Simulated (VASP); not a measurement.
# Ca12Sn4H7 (a cell with a defect) in VASP: notebook

Runs on Ca12Sn4H7 (a cell with a defect). Level: PBE. Tasks: single point, molecular dynamics.

All numbers are computed with VASP 6.6.1; they aren't measurements. Logs are shortened: lines on timing, memory, paths and dates and some standing lists are left out, and cuts for length are marked.

### Step 1. The crystal as given

The cell holds a defect, 23 atoms: a = 7.209 Å, b = 7.209 Å, c = 10.440 Å, α = 90.00°, β = 90.00°, γ = 104.11°.

### Step 2. Single point, PBE

The input, INCAR:

```
SYSTEM = Ca12Sn4H7
PREC = Accurate
ENCUT = 520
EDIFF = 1E-7
ISMEAR = -1
SIGMA = 0.05
LREAL = Auto
LASPH = .TRUE.
NELM = 100
ALGO = Normal
ISIF = 2
LWAVE = .FALSE.
LCHARG = .FALSE.
GGA = PE
NBANDS = 108
```

The input, KPOINTS:

```
regular mesh
0
G
  1 1 1
  0 0 0
```

The input, POSCAR:

```
Ca12Sn4H7
1.0
    4.4330000000     -5.6855000000      0.0000000000
    4.4330000000      5.6855000000      0.0000000000
    0.0000000000      0.0000000000     10.4400000000
Ca Sn H
12 4 7
Direct
    0.8867826353      0.0813653457      0.1272318008
    0.1176488216      0.8753130552      0.3850957854
    0.8117381565      0.5717944400      0.1309195402
    0.1717221017      0.4002156379      0.3616858238
    0.6054534180      0.8090063158      0.3718486590
    0.4433284641      0.1747856798      0.1130938697
    0.8656291229      0.0513120004      0.6131992337
    0.0705089841      0.8543274697      0.8937452107
    0.8483490301      0.5492372546      0.6348371648
    0.1832644456      0.4238413518      0.8585919540
    0.5582782357      0.7871763098      0.8742528736
    0.4197016393      0.2047513271      0.6393678161
    0.3016572963      0.7215324172      0.1246264368
    0.7015938327      0.2855706157      0.3782279693
    0.2994539499      0.7448501331      0.6121360153
    0.7037005618      0.3221510059      0.8836685824
    0.8318698873      0.8356690254      0.2332662835
    0.7902297802      0.7933253743     -0.0108812261
    0.1879578341      0.1868673407      0.2083812261
    0.1633859115      0.1926709348      0.5270785441
    0.8206938083      0.8344832727      0.7536015326
    0.8236436040      0.7716868720      0.4993295019
    0.1780707690      0.1315840923      0.7939942529
```

Potentials or basis: VASP PAW PBE potentials, release 64 (Ca_sv, Sn_d, H).

Started as:

```sh
$ cat potpaw_PBE.64/Ca_sv/POTCAR potpaw_PBE.64/Sn_d/POTCAR potpaw_PBE.64/H/POTCAR > POTCAR
$ mpirun -np 1 vasp_gam > vasp.out
```

OUTCAR:

```text
SYSTEM = Ca12Sn4H7
   PREC = Accurate
   ENCUT = 520
   EDIFF = 1E-7
   ISMEAR = -1
   LREAL = Auto
   LASPH = .TRUE.
   NELM = 100
   ISIF = 2
   GGA = PE

 ion  position               nearest neighbor table
   1  0.887  0.081  0.127-  14 3.43
   2  0.118  0.875  0.385-  15 2.97  13 3.33
   3  0.812  0.572  0.131-  16 3.13  14 3.28  13 3.43
   4  0.172  0.400  0.362-  14 3.29  13 3.36
   5  0.605  0.809  0.372-  15 3.30  14 3.34  13 3.34
   6  0.443  0.175  0.113-  16 3.07  13 3.18  14 3.32
   7  0.866  0.051  0.613-  14 3.35
   8  0.071  0.854  0.894-  13 3.21
   9  0.848  0.549  0.635-  16 3.11  15 3.22  14 3.31
  10  0.183  0.424  0.859-  16 3.37  15 3.43
  11  0.558  0.787  0.874-  13 3.17  15 3.28
  12  0.420  0.205  0.639-  15 3.23  16 3.25  14 3.37
  13  0.302  0.722  0.125-  11 3.17   6 3.18   8 3.21   2 3.33   5 3.34   4 3.36   3 3.43
  14  0.702  0.286  0.378-   3 3.28   4 3.29   9 3.31   6 3.32   5 3.34   7 3.35  12 3.37   1 3.43

  15  0.299  0.745  0.612-   2 2.97   9 3.22  12 3.23  11 3.28   5 3.30  10 3.43
  16  0.704  0.322  0.884-   6 3.07   9 3.11   3 3.13  12 3.25  10 3.37
  17  0.832  0.836  0.233-
  18  0.790  0.793  0.989-
  19  0.188  0.187  0.208-
  20  0.163  0.193  0.527-
  21  0.821  0.834  0.754-
  22  0.824  0.772  0.499-
  23  0.178  0.132  0.794-

  LATTYP: Found a base centered orthorhombic cell.
 ALAT       =     8.8660000000
 B/A-ratio  =     1.2825400406
 C/A-ratio  =     1.1775321453

  Lattice vectors:

 A1 = (   4.4330000000,  -5.6855000000,   0.0000000000)
 A2 = (   4.4330000000,   5.6855000000,   0.0000000000)
 A3 = (   0.0000000000,   0.0000000000,  10.4400000000)

Analysis of symmetry for initial positions (statically):
=====================================================================
 Subroutine PRICEL returns:
 Original cell was already a primitive cell.

 Routine SETGRP: Setting up the symmetry group for a
 base centered orthorhombic supercell.

 Subroutine GETGRP returns: Found  1 space group operations
 (whereof  1 operations were pure point group operations)
 out of a pool of  8 trial point group operations.

The static configuration has the point symmetry C_1 .

Analysis of symmetry for dynamics (positions and initial velocities):
=====================================================================
 Subroutine PRICEL returns:
 Original cell was already a primitive cell.

 Routine SETGRP: Setting up the symmetry group for a
 base centered orthorhombic supercell.

 Subroutine GETGRP returns: Found  1 space group operations
 (whereof  1 operations were pure point group operations)
 out of a pool of  8 trial point group operations.

The dynamic configuration has the point symmetry C_1 .

 Subroutine INISYM returns: Found  1 space group operations
 (whereof  1 operations are pure point group operations),
 and found     1 'primitive' translations

----------------------------------------------------------------------------------------

                                     Primitive cell

  volume of cell :     526.2558

  direct lattice vectors                    reciprocal lattice vectors
     4.433000000 -5.685500000  0.000000000     0.112790435 -0.087943013  0.000000000
     4.433000000  5.685500000  0.000000000     0.112790435  0.087943013  0.000000000
     0.000000000  0.000000000 10.440000000     0.000000000  0.000000000  0.095785441

  length of vectors
     7.209465948  7.209465948 10.440000000     0.143023270  0.143023270  0.095785441

  position of ions in fractional coordinates (direct lattice)
     0.886782635  0.081365346  0.127231801
     0.117648822  0.875313055  0.385095785
     0.811738156  0.571794440  0.130919540
     0.171722102  0.400215638  0.361685824
     0.605453418  0.809006316  0.371848659
     0.443328464  0.174785680  0.113093870
[... 15 lines left out ...]
     0.823643604  0.771686872  0.499329502
     0.178070769  0.131584092  0.793994253

  ion indices of the primitive-cell ions
   primitive index   ion index
                 1           1
                 2           2
                 3           3
                 4           4
                 5           5
                 6           6
[... 15 lines left out ...]
                22          22
                23          23

----------------------------------------------------------------------------------------

 KPOINTS: regular mesh

Automatic generation of k-mesh.
 Grid dimensions read from file:
 generate k-points for:    1    1    1

 Generating k-lattice:

  Cartesian coordinates                     Fractional coordinates (reciprocal lattice)
     0.112790435 -0.087943013  0.000000000     1.000000000  0.000000000  0.000000000
     0.112790435  0.087943013  0.000000000     0.000000000  1.000000000  0.000000000
     0.000000000  0.000000000  0.095785441     0.000000000  0.000000000  1.000000000

  Length of vectors
     0.143023270  0.143023270  0.095785441

  Shift w.r.t. Gamma in fractional coordinates (k-lattice)
     0.000000000  0.000000000  0.000000000

 Subroutine IBZKPT returns following result:
 ===========================================

 Found      1 irreducible k-points:

 Following reciprocal coordinates:
            Coordinates               Weight
  0.000000  0.000000  0.000000      1.000000
   k-points           NKPTS =      1   k-points in BZ     NKDIM =      1   number of bands    NBANDS=    108
   number of dos      NEDOS =    301   number of ions     NIONS =     23
   total plane-waves  NPLWV = 233280
   dimension x,y,z NGX =    54 NGY =   54 NGZ =   80
   dimension x,y,z NGXF=   108 NGYF=  108 NGZF=  160
   ions per type =              12   4   7
   NGX,Y,Z   is equivalent  to a cutoff of  12.45, 12.45, 12.74 a.u.
   NGXF,Y,Z  is equivalent  to a cutoff of  24.90, 24.90, 25.48 a.u.
 SYSTEM =  Ca12Sn4H7
   PREC   = accura    normal or accurate (medium, high low for compatibility)
   ISTART =      0    job   : 0-new  1-cont  2-samecut
   ICHARG =      2    charge: 1-file 2-atom 10-const
   ISPIN  =      1    spin polarized calculation?
   LNONCOLLINEAR =      F non collinear calculations
   LSORBIT =      F    spin-orbit coupling
   LASPH  =      T    aspherical Exc in radial PAW
   ENCUT  =  520.0 eV  38.22 Ry    6.18 a.u.  13.40 13.40 19.41*2*pi/ulx,y,z
   NELM   =    100;   NELMIN=  2; NELMDL= -5     # of ELM steps
   EDIFF  = 0.1E-06   stopping-criterion for ELM
   LREAL  =      T    real-space projection
   EDIFFG = 0.1E-05   stopping-criterion for IOM
   NSW    =      0    number of steps for IOM
   IBRION =     -1    ionic relax: 0-MD 1-quasi-New 2-CG
   NFREE  =      0    steps in history (QN), initial steepest desc. (CG)
   ISIF   =      2    stress and relaxation
   ISYM   =      2    0-nonsym 1-usesym 2-fastsym
   POTIM  = 0.5000    time-step for ionic-motion
   TEBEG  =    0.0;   TEEND  =   0.0 temperature during run
   PSTRESS=    0.0 pullay stress
   NELECT =     183.0000    total number of electrons
   NUPDOWN=      -1.0000    fix difference up-down
   EMIN   =  10.00;   EMAX   =-10.00  energy-range for DOS
   EFERMI =   0.00;   METHOD = LEGACY
   ISMEAR =    -1;   SIGMA  =   0.05  broadening in eV -4-tet -1-fermi 0-gaus
   EFERMI_NEDOS =   21; number of points for ismear=-14 and -15
   IALGO  =     38    algorithm
   IMIX   =      4    mixing-type and parameters
     AMIX     =   0.40;   BMIX     =  1.00
     AMIX_MAG =   1.60;   BMIX_MAG =  1.00
  volume/ion in A,a.u.               =      22.88       154.41
  Fermi-wavevector in a.u.,A,eV,Ry     =   1.151223  2.175497 18.032006  1.325315
  Thomas-Fermi vector in A             =   2.287882
   LORBIT       =      0    0 simple, 1 ext, 2 COOP (PROOUT), +10 PAW based schemes
   GGA     = PE    functional components
   LHFCALC =     F    Hartree Fock is set to
   AEXX    =    0.0000 exact exchange contribution
   IVDW    =     0    specifies the selected vdW correction
   LEPSILON=     F    determine dielectric tensor
   LRPA    =     F    only Hartree local field effects (RPA)
 non-spin polarized calculation
  energy-cutoff  :      520.00
  volume of cell :      526.26
 maximum number of plane-waves:      7092
 NGX is ok and might be reduce to    54
   NGX = 27   NGY = 27   NGZ = 39

 number of electron     183.0000001 magnetization

 Free energy of the ion-electron system (eV)
  ---------------------------------------------------
  ext. energy  EPLUGINS =         0.00000000
  ---------------------------------------------------
  free energy    TOTEN  =       -73.81286650 eV

  energy without entropy =      -73.73775616  energy(sigma->0) =      -73.77531133

 E-fermi :   3.5075     XC(G=0):  -8.8682

 val. band max:        3.5056521631   @ k =   0.0000   0.0000   0.0000
 cond. band min:       3.9032779644   @ k =   0.0000   0.0000   0.0000
 fundamental gap:      0.3976258013
 Fermi energy:         3.5075229400

 k-point     1 :       0.0000    0.0000    0.0000
  band No.  band energies     occupation
      1     -38.1653      2.00000
      2     -37.7607      2.00000
      3     -37.7468      2.00000
      4     -37.7274      2.00000
      5     -37.6352      2.00000
      6     -37.6127      2.00000
[... 95 lines left out ...]
    102       5.3289      0.00000
    103       5.4017      0.00000
 [bands above 103 left out]

------------------------ aborting loop because EDIFF is reached ----------------------------------------

  FORCE on cell =-STRESS in cart. coord.  units (eV):
  Direction    XX          YY          ZZ          XY          YZ          ZX
  --------------------------------------------------------------------------------------
  -------------------------------------------------------------------------------------
  Total        6.2583505      5.1617416      7.0273456      0.1715869     -0.3396838      0.1205464
  in kB       19.0534477     15.7148395     21.3946411      0.5223936     -1.0341619      0.3670015
  external PRESSURE =      18.7209761 kB  Pullay stress =       0.0000000 kB

 VOLUME and BASIS-vectors are now :
 -----------------------------------------------------------------------------
  energy-cutoff  :      520.00
  volume of cell :      526.26
      direct lattice vectors                 reciprocal lattice vectors
     4.433000000 -5.685500000  0.000000000     0.112790435 -0.087943013  0.000000000
     4.433000000  5.685500000  0.000000000     0.112790435  0.087943013  0.000000000
     0.000000000  0.000000000 10.440000000     0.000000000  0.000000000  0.095785441

 POSITION                                       TOTAL-FORCE (eV/Angst)
 -----------------------------------------------------------------------------------
      4.29180     -4.57920      1.32830         0.209614      0.397982     -0.234619
      4.40180      4.30770      4.02040         0.180843      0.807829     -0.907497
      6.13320     -1.36420      1.36680        -0.068711     -0.493419     -0.011495
      2.53540      1.29910      3.77600         0.355084      0.214112      0.207369
      6.27030      1.15730      3.88210        -0.911363      0.878755     -0.032230
      2.74010     -1.52680      1.18070        -0.044174     -0.201110      0.453356
[... 15 lines left out ...]
      7.07210     -0.29540      5.21300         0.550843      0.059345     -0.034950
      1.37270     -0.26430      8.28930         0.139684      0.091971     -0.074399
 -----------------------------------------------------------------------------------
    total drift:                                0.023848      0.007538      0.000734

  FREE ENERGIE OF THE ION-ELECTRON SYSTEM (eV)
  ---------------------------------------------------
  free  energy   TOTEN  =       -73.8128665032 eV

  energy  without entropy=      -73.7377561560  energy(sigma->0) =      -73.77531133
```

Run time: 80 s. Hardware: 1 thread of Intel Xeon Platinum 8488C (Sapphire Rapids), shared host; peak memory 0.5 GiB.

Results:

| Quantity | Value |
| --- | --- |
| Free energy | -73.8129 eV |
| Pressure | 1.9 GPa |
| Largest force | 1.266 eV/Å |
| Band gap on the k mesh | none (metal or under the smearing width) |

Forces on the atoms (eV/Å):
```
Ca   0.210  0.398 -0.235
Ca   0.181  0.808 -0.907
Ca  -0.069 -0.493 -0.011
Ca   0.355  0.214  0.207
Ca  -0.911  0.879 -0.032
Ca  -0.044 -0.201  0.453
Ca   0.496  0.084  0.551
Ca  -0.042  0.076 -1.112
Ca   0.154  0.250 -0.370
Ca  -0.316  0.401  0.299
Ca   0.332  0.411 -0.425
Ca  -0.024 -0.481 -0.036
Sn  -0.274 -0.123  0.160
Sn  -0.110 -0.363 -0.011
Sn  -0.370 -0.592  0.804
Sn   0.058 -0.661 -0.341
H   -0.089 -0.423  0.567
H    0.728 -0.149  0.594
H   -0.419  0.293  0.212
H   -0.315 -0.038 -0.330
H   -0.220 -0.440  0.073
H    0.551  0.059 -0.035
H    0.140  0.092 -0.074
```

(Continued in part 2 of 2.)
